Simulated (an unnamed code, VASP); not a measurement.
# AgCl: VASP beside the unnamed code

Aim: how closely do two programs agree when they are given the same cell, functional and k mesh? The cell is taken from a series of runs on this material, whose earlier steps may have relaxed, scaled, displaced or heated it; both programs get it as it stands.

Method: plane waves, with VASP 6.6.1 beside it; PBE, in the unnamed code.

## Step 1: The starting structure

The structure is cubic, space group Fm-3m (No. 225). The conventional cell has a = 5.597 Å, b = 5.597 Å, c = 5.597 Å, α = 90.00°, β = 90.00°, γ = 90.00°. Ag has 6 Cl at 2.80 Å nearest. Nearest to Cl lie 6 Ag at 2.80 Å. Farther neighbours and most contacts between anions are not listed.

## Step 2: VASP: dielectric response, PBE

The response to a field tests empty states and converges slowly with the mesh.

Lines of VASP's logs that name or quote its potential files are left out.

INCAR reads:

```
SYSTEM = AgCl
PREC = Accurate
ENCUT = 400
EDIFF = 1E-08
NELM = 120
ISMEAR = 0
SIGMA = 0.01
LREAL = .FALSE.
ALGO = Normal
GGA = PE
NBANDS = 15
LASPH = .TRUE.
LORBIT = 11
LWAVE = .FALSE.
LCHARG = .FALSE.
ISIF = 2
LEPSILON = .TRUE.
GGA_COMPAT = .FALSE.
EFERMI = MIDGAP
```

POSCAR reads:

```
AgCl
1.0
    0.0000000000      2.7985000000      2.7985000000
    2.7985000000      0.0000000000      2.7985000000
    2.7985000000      2.7985000000      0.0000000000
Ag Cl
1 1
Direct
    0.0000000000      0.0000000000      0.0000000000
    0.5000000000      0.5000000000      0.5000000000
```

KPOINTS reads:

```
Automatic mesh
0
Gamma
6 6 6
0 0 0
```

The projector-augmented-wave data sets are Ag and Cl (PBE family, release 64).

Run with:

```sh
$ mpirun -np 1 vasp_std
```

Numbers of over 12 decimals in the logs are rounded to 6 here.

The program printed:

```text
[banner, memory and clock lines left out]
running    1 mpi-ranks, on    1 nodes
 distrk:  each k-point on    1 cores,    1 groups
 distr:  one band on    1 cores,    1 groups

 POSCAR found type information on POSCAR AgCl
 POSCAR found :  2 types and       2 ions
 LDA part: xc-table for (Slater+PW92), standard interpolation
 POSCAR, INCAR and KPOINTS ok, starting setup
 FFT: planning ... GRIDC
 FFT: planning ... GRID_SOFT
 FFT: planning ... GRID
 WAVECAR not read
 entering main loop
       N       E                     dE             d eps       ncg     rms          rms(c)
DAV:   1     0.825846451493E+02    0.82585E+02   -0.75163E+03   504   0.863E+02
DAV:   2    -0.267943806739E+01   -0.85264E+02   -0.79723E+02   578   0.204E+02
DAV:   3    -0.556866671357E+01   -0.28892E+01   -0.28815E+01   585   0.397E+01
DAV:   4    -0.558913277922E+01   -0.20466E-01   -0.20464E-01   634   0.368E+00
DAV:   5    -0.558941008140E+01   -0.27730E-03   -0.27730E-03   578   0.413E-01    0.568E+00
DAV:   6    -0.540483543133E+01    0.18457E+00   -0.27226E-01   601   0.680E+00    0.371E+00
DAV:   7    -0.540087132502E+01    0.39641E-02   -0.97359E-02   599   0.218E+00    0.190E+00
DAV:   8    -0.540023323603E+01    0.63809E-03   -0.50550E-03   571   0.756E-01    0.311E-01
DAV:   9    -0.540031283076E+01   -0.79595E-04   -0.52951E-04   585   0.310E-01    0.467E-02
DAV:  10    -0.540038622583E+01   -0.73395E-04   -0.11535E-04   571   0.965E-02    0.314E-02
DAV:  11    -0.540039007263E+01   -0.38468E-05   -0.40593E-06   627   0.148E-02    0.328E-03
DAV:  12    -0.540039009913E+01   -0.26503E-07   -0.25154E-07   592   0.479E-03    0.211E-03
DAV:  13    -0.540039009395E+01    0.51848E-08   -0.99140E-08   557   0.317E-03
   1 F= -.54003901E+01 E0= -.54003901E+01  d E =0.000000E+00
 Linear response reoptimize wavefunctions to high precision
DAV:   1    -0.540039006749E+01    0.26459E-07   -0.91365E-09   620   0.676E-04
DAV:   2    -0.540039006753E+01   -0.40927E-10   -0.56379E-11   387   0.644E-05
 Linear response G [H, r] |phi>, progress :
  Direction:   1
       N       E                     dE             d eps       ncg     rms
RMM:   1    -0.773178480157E+02   -0.77318E+02   -0.33667E+01  1052   0.692E+01
RMM:   2    -0.713190204701E+02    0.59988E+01   -0.32307E+00   802   0.135E+01
RMM:   3    -0.713503836037E+02   -0.31363E-01   -0.38568E-02   793   0.145E+00
RMM:   4    -0.713510941767E+02   -0.71057E-03   -0.58119E-04   827   0.194E-01
RMM:   5    -0.713511314307E+02   -0.37254E-04    0.16425E-06   839   0.281E-02
RMM:   6    -0.713511330236E+02   -0.15930E-05    0.42697E-06   870   0.428E-03
RMM:   7    -0.713511331499E+02   -0.12629E-06    0.12619E-06   869   0.762E-04
RMM:   8    -0.713511323586E+02    0.79129E-06   -0.89950E-08   737   0.236E-04
RMM:   9    -0.713511334946E+02   -0.11359E-05   -0.19150E-06   588   0.173E-04
RMM:  10    -0.713511334875E+02    0.70645E-08   -0.10625E-05   588   0.171E-04
RMM:  11    -0.713511334764E+02    0.11134E-07    0.12768E-06   555   0.171E-04
RMM:  12    -0.713511334871E+02   -0.10733E-07    0.16183E-05   509   0.171E-04
 Linear response G [H, r] |phi>, progress :
  Direction:   2
       N       E                     dE             d eps       ncg     rms
RMM:   1    -0.769442470304E+02   -0.76944E+02   -0.42240E+01  1034   0.679E+01
RMM:   2    -0.737879609793E+02    0.31563E+01   -0.28521E+00   789   0.127E+01
RMM:   3    -0.738205468738E+02   -0.32586E-01   -0.38045E-02   784   0.145E+00
RMM:   4    -0.738212371004E+02   -0.69023E-03   -0.57279E-04   822   0.195E-01
RMM:   5    -0.738212734817E+02   -0.36381E-04   -0.34109E-07   828   0.279E-02
RMM:   6    -0.738212749756E+02   -0.14939E-05    0.22641E-06   859   0.426E-03
RMM:   7    -0.738212751127E+02   -0.13703E-06   -0.25914E-06   865   0.768E-04
RMM:   8    -0.738212744323E+02    0.68036E-06   -0.15982E-05   716   0.249E-04
RMM:   9    -0.738212753161E+02   -0.88379E-06    0.24578E-06   587   0.188E-04
RMM:  10    -0.738212753135E+02    0.25697E-08    0.10916E-05   561   0.186E-04
RMM:  11    -0.738212753403E+02   -0.26826E-07    0.20802E-05   539   0.188E-04
RMM:  12    -0.738212753132E+02    0.27164E-07    0.10599E-05   491   0.185E-04
 Linear response G [H, r] |phi>, progress :
  Direction:   3
       N       E                     dE             d eps       ncg     rms
RMM:   1    -0.738249843099E+02   -0.73825E+02    0.35322E+00   984   0.680E+01
RMM:   2    -0.686311048519E+02    0.51939E+01   -0.30717E+00   789   0.127E+01
RMM:   3    -0.686595665899E+02   -0.28462E-01   -0.37241E-02   781   0.139E+00
RMM:   4    -0.686606070368E+02   -0.10404E-02    0.15803E-04   811   0.184E-01
RMM:   5    -0.686606962821E+02   -0.89245E-04    0.10642E-04   832   0.262E-02
RMM:   6    -0.686607072479E+02   -0.10966E-04    0.16559E-05   844   0.402E-03
RMM:   7    -0.686607088976E+02   -0.16497E-05    0.26859E-06   808   0.692E-04
RMM:   8    -0.686607105300E+02   -0.16324E-05   -0.28868E-06   684   0.217E-04
RMM:   9    -0.686607125584E+02   -0.20284E-05   -0.26886E-06   556   0.159E-04
RMM:  10    -0.686607125638E+02   -0.54091E-08   -0.10921E-05   536   0.157E-04
RMM:  11    -0.686607125660E+02   -0.21888E-08   -0.35389E-06   496   0.158E-04
RMM:  12    -0.686607125686E+02   -0.26121E-08   -0.97250E-06   462   0.157E-04
 Linear response to external field (no local field effect), progress :
  Direction:   1
[...]
RMM:   1    -0.507615033868E+00   -0.50762E+00   -0.20795E+00   983   0.335E+00
RMM:   2    -0.539824624624E+00   -0.32210E-01   -0.93079E-03   792   0.600E-01
RMM:   3    -0.539986348415E+00   -0.16172E-03   -0.16735E-04   778   0.750E-02
RMM:   4    -0.539988761490E+00   -0.24131E-05   -0.35088E-06   800   0.110E-02
RMM:   5    -0.539988793744E+00   -0.32253E-07   -0.91235E-08   772   0.169E-03
RMM:   6    -0.539988795449E+00   -0.17057E-08   -0.41446E-09   690   0.277E-04
 change of polarisation eV/A/(eV/A) component  1 :     1.080     0.275     0.038
 dielectric tensor                  component  1 :     5.458     1.136     0.159
 Linear response to external field (no local field effect), progress :
  Direction:   2
       N       E                     dE             d eps       ncg     rms          rms(c)
RMM:   1    -0.548091178125E+00   -0.54809E+00   -0.22293E+00   990   0.346E+00
RMM:   2    -0.582785293803E+00   -0.34694E-01   -0.10180E-02   783   0.618E-01
RMM:   3    -0.582949033451E+00   -0.16374E-03   -0.18384E-04   781   0.772E-02
RMM:   4    -0.582951711438E+00   -0.26780E-05   -0.37750E-06   797   0.113E-02
RMM:   5    -0.582951744604E+00   -0.33166E-07   -0.98856E-08   784   0.172E-03
RMM:   6    -0.582951746539E+00   -0.19354E-08   -0.30642E-09   691   0.282E-04
 change of polarisation eV/A/(eV/A) component  2 :     0.275     1.166    -0.016
 dielectric tensor                  component  2 :     1.136     5.813    -0.066
 Linear response to external field (no local field effect), progress :
  Direction:   3
       N       E                     dE             d eps       ncg     rms          rms(c)
RMM:   1    -0.404725559107E+00   -0.40473E+00   -0.14962E+00   960   0.305E+00
RMM:   2    -0.422357280082E+00   -0.17632E-01   -0.68523E-03   781   0.517E-01
RMM:   3    -0.422465920765E+00   -0.10864E-03   -0.13102E-04   771   0.640E-02
RMM:   4    -0.422467507600E+00   -0.15868E-05   -0.29092E-06   790   0.946E-03
RMM:   5    -0.422467534000E+00   -0.26400E-07   -0.80804E-08   774   0.144E-03
RMM:   6    -0.422467534977E+00   -0.97686E-09   -0.18513E-09   622   0.237E-04
 change of polarisation eV/A/(eV/A) component  3 :     0.038    -0.016     0.845
 dielectric tensor                  component  3 :     0.159    -0.066     4.488
 Linear response to external field, progress :
  Direction:   1
       N       E                     dE             d eps       ncg     rms          rms(c)
RMM:   1    -0.487504342414E+00   -0.48750E+00   -0.19419E+00  1797   0.327E+00
RMM:   2    -0.514991706290E+00   -0.27487E-01   -0.86771E-03  1471   0.570E-01    0.111E+00
RMM:   3    -0.494323267646E+00    0.20668E-01   -0.25049E-02  1396   0.806E-01    0.583E-01
RMM:   4    -0.503680773022E+00   -0.93575E-02   -0.13969E-02  1425   0.643E-01    0.193E-01
RMM:   5    -0.513482972293E+00   -0.98022E-02   -0.63727E-04  1438   0.183E-01    0.203E-02
RMM:   6    -0.513946434482E+00   -0.46346E-03   -0.29985E-05  1480   0.339E-02    0.958E-03
RMM:   7    -0.514466968885E+00   -0.52053E-03   -0.62911E-06  1452   0.174E-02    0.405E-03
RMM:   8    -0.514574819800E+00   -0.10785E-03   -0.84293E-07  1456   0.599E-03    0.115E-03
RMM:   9    -0.514570912007E+00    0.39078E-05   -0.11296E-07  1492   0.166E-03    0.197E-04
RMM:  10    -0.514571547451E+00   -0.63544E-06   -0.18248E-07  1495   0.494E-04    0.246E-05
RMM:  11    -0.514571051376E+00    0.49607E-06   -0.21615E-07   993   0.585E-05    0.148E-05
RMM:  12    -0.514570992699E+00    0.58678E-07   -0.47941E-09   743   0.469E-05    0.292E-06
 change of polarisation eV/A/(eV/A) component  1 :     0.971     0.209     0.065
 dielectric tensor                  component  1 :     5.010     0.864     0.270
 Linear response to external field, progress :
  Direction:   2
       N       E                     dE             d eps       ncg     rms          rms(c)
RMM:   1    -0.486329308325E+00   -0.48633E+00   -0.19302E+00  1812   0.329E+00
RMM:   2    -0.514985934305E+00   -0.28657E-01   -0.88324E-03  1471   0.579E-01    0.111E+00
RMM:   3    -0.494309397281E+00    0.20677E-01   -0.25056E-02  1397   0.807E-01    0.583E-01
RMM:   4    -0.503671520279E+00   -0.93621E-02   -0.13958E-02  1425   0.643E-01    0.193E-01
RMM:   5    -0.513482061315E+00   -0.98105E-02   -0.63755E-04  1438   0.183E-01    0.202E-02
RMM:   6    -0.513945071987E+00   -0.46301E-03   -0.29525E-05  1477   0.338E-02    0.955E-03
RMM:   7    -0.514466818048E+00   -0.52175E-03   -0.62991E-06  1449   0.174E-02    0.403E-03
RMM:   8    -0.514574463535E+00   -0.10765E-03   -0.82081E-07  1463   0.597E-03    0.113E-03
RMM:   9    -0.514570853332E+00    0.36102E-05   -0.41056E-08  1496   0.163E-03    0.199E-04
RMM:  10    -0.514571503313E+00   -0.64998E-06    0.25027E-07  1497   0.491E-04    0.244E-05
RMM:  11    -0.514571017402E+00    0.48591E-06    0.18591E-07  1007   0.589E-05    0.147E-05
RMM:  12    -0.514570959702E+00    0.57700E-07   -0.93675E-09   744   0.467E-05    0.281E-06
 change of polarisation eV/A/(eV/A) component  2 :     0.220     0.971    -0.045
 dielectric tensor                  component  2 :     0.910     5.010    -0.187
 Linear response to external field, progress :
  Direction:   3
       N       E                     dE             d eps       ncg     rms          rms(c)
RMM:   1    -0.486598097353E+00   -0.48660E+00   -0.19329E+00  1809   0.329E+00
RMM:   2    -0.514987392285E+00   -0.28389E-01   -0.88094E-03  1474   0.578E-01    0.111E+00
RMM:   3    -0.494311765179E+00    0.20676E-01   -0.25017E-02  1399   0.807E-01    0.583E-01
RMM:   4    -0.503674052977E+00   -0.93623E-02   -0.13951E-02  1428   0.643E-01    0.193E-01
RMM:   5    -0.513482990057E+00   -0.98089E-02   -0.63769E-04  1444   0.183E-01    0.202E-02
RMM:   6    -0.513945475233E+00   -0.46249E-03   -0.29722E-05  1477   0.338E-02    0.956E-03
RMM:   7    -0.514466713668E+00   -0.52124E-03   -0.63044E-06  1447   0.174E-02    0.404E-03
RMM:   8    -0.514574523430E+00   -0.10781E-03   -0.79706E-07  1470   0.599E-03    0.114E-03
RMM:   9    -0.514570858455E+00    0.36650E-05    0.92697E-08  1492   0.165E-03    0.200E-04
RMM:  10    -0.514571501155E+00   -0.64270E-06    0.11080E-06  1494   0.494E-04    0.245E-05
RMM:  11    -0.514571013529E+00    0.48763E-06    0.25700E-07  1001   0.588E-05    0.148E-05
RMM:  12    -0.514570954200E+00    0.59329E-07    0.27997E-08   758   0.469E-05    0.284E-06
 change of polarisation eV/A/(eV/A) component  3 :     0.076     0.093     0.971
 dielectric tensor                  component  3 :     0.313     0.384     5.010
 Born effective charges drift removed
```

Parts of OUTCAR (step 2):

```text
ion  position               nearest neighbor table
   1  0.000  0.000  0.000-   2 2.80   2 2.80   2 2.80   2 2.80   2 2.80   2 2.80
   2  0.500  0.500  0.500-   1 2.80   1 2.80   1 2.80   1 2.80   1 2.80   1 2.80

  LATTYP: Found a face centered cubic cell.
 ALAT       =     5.5970000000

 Subroutine GETGRP returns: Found 48 space group operations
 (whereof 48 operations were pure point group operations)

The static configuration has the point symmetry O_h .

 Found     16 irreducible k-points:

   k-points           NKPTS =     16   k-points in BZ     NKDIM =     16   number of bands    NBANDS=     15

   dimension x,y,z NGX =    28 NGY =   28 NGZ =   28
   dimension x,y,z NGXF=    56 NGYF=   56 NGZF=   56

   ENCUT  =  400.0 eV  29.40 Ry    5.42 a.u.   6.45  6.45  6.45*2*pi/ulx,y,z

   NELECT =      18.0000    total number of electrons

 k-points in reciprocal lattice and weights: Automatic mesh
   0.00000000  0.00000000  0.00000000       0.005
   0.16666667  0.00000000  0.00000000       0.037
   0.33333333  0.00000000  0.00000000       0.037
   0.50000000  0.00000000  0.00000000       0.019
   0.16666667  0.16666667  0.00000000       0.028
   0.33333333  0.16666667  0.00000000       0.111
   0.50000000  0.16666667  0.00000000       0.111
  -0.33333333  0.16666667  0.00000000       0.111
  -0.16666667  0.16666667  0.00000000       0.056
[...]
-0.33333333  0.33333333  0.16666667       0.111
  -0.33333333  0.50000000  0.16666667       0.056

 average (electrostatic) potential at core
       1 -73.3861       2 -91.7153

  Total        0.0097467      0.0097467      0.0097467      0.0000000      0.0000000      0.0000000
  in kB        0.3562551      0.3562551      0.3562551      0.0000000      0.0000000      0.0000000
  external PRESSURE =       0.3562551 kB  Pullay stress =       0.0000000 kB

  energy-cutoff  :      400.00
  volume of cell :       43.83
      direct lattice vectors                 reciprocal lattice vectors
     0.000000000  2.798500000  2.798500000    -0.178667143  0.178667143  0.178667143
     2.798500000  0.000000000  2.798500000     0.178667143 -0.178667143  0.178667143
     2.798500000  2.798500000  0.000000000     0.178667143  0.178667143 -0.178667143

 POSITION                                       TOTAL-FORCE (eV/Angst)
 -----------------------------------------------------------------------------------
      0.00000      0.00000      0.00000        -0.000000      0.000000     -0.000000
      2.79850      2.79850      2.79850         0.000000     -0.000000      0.000000
 -----------------------------------------------------------------------------------
    total drift:                                0.000000      0.000000      0.000000

 MACROSCOPIC STATIC DIELECTRIC TENSOR (including local field effects in DFT)
 ------------------------------------------------------
           5.009823    -0.000000    -0.000000
           0.000000     5.009823    -0.000000
           0.000000     0.000000     5.009823
 ------------------------------------------------------

 PIEZOELECTRIC TENSOR (including local field effects)  for field in x, y, z        (C/m^2)
          XX          YY          ZZ          XY          YZ          ZX
  --------------------------------------------------------------------------------
  x     0.00000     0.00000     0.00000     0.00000     0.00000     0.00000
  y     0.00000     0.00000     0.00000     0.00000     0.00000     0.00000
  z     0.00000     0.00000     0.00000     0.00000     0.00000     0.00000

 BORN EFFECTIVE CHARGES (including local field effects) (in |e|, cummulative output)
 ---------------------------------------------------------------------------------
 ion    1
    1     1.45799     0.00000     0.00000
    2     0.00000     1.45799     0.00000
    3     0.00000     0.00000     1.45799
 ion    2
    1    -1.45799     0.00000     0.00000
    2     0.00000    -1.45799     0.00000
    3     0.00000     0.00000    -1.45799
```

Energies printed during the response cycles are not total energies of the cell.

(Part 1 of 2 ends here.)

[Lines on the potential files, build, host, timing and source positions are cut from VASP's logs without a mark.]

[Logs are printed without paths, hosts, clocks, repeated set-up lines and the standing remarks that a program may print on its own settings, such as how far it seeks lower states.]

[Hosts, paths, dates, database ids (printed as entryN), source tags and the programs' standing remarks are cut or masked in the printed files.]

[VASP runs that did not converge can be left out without a line of their own.]
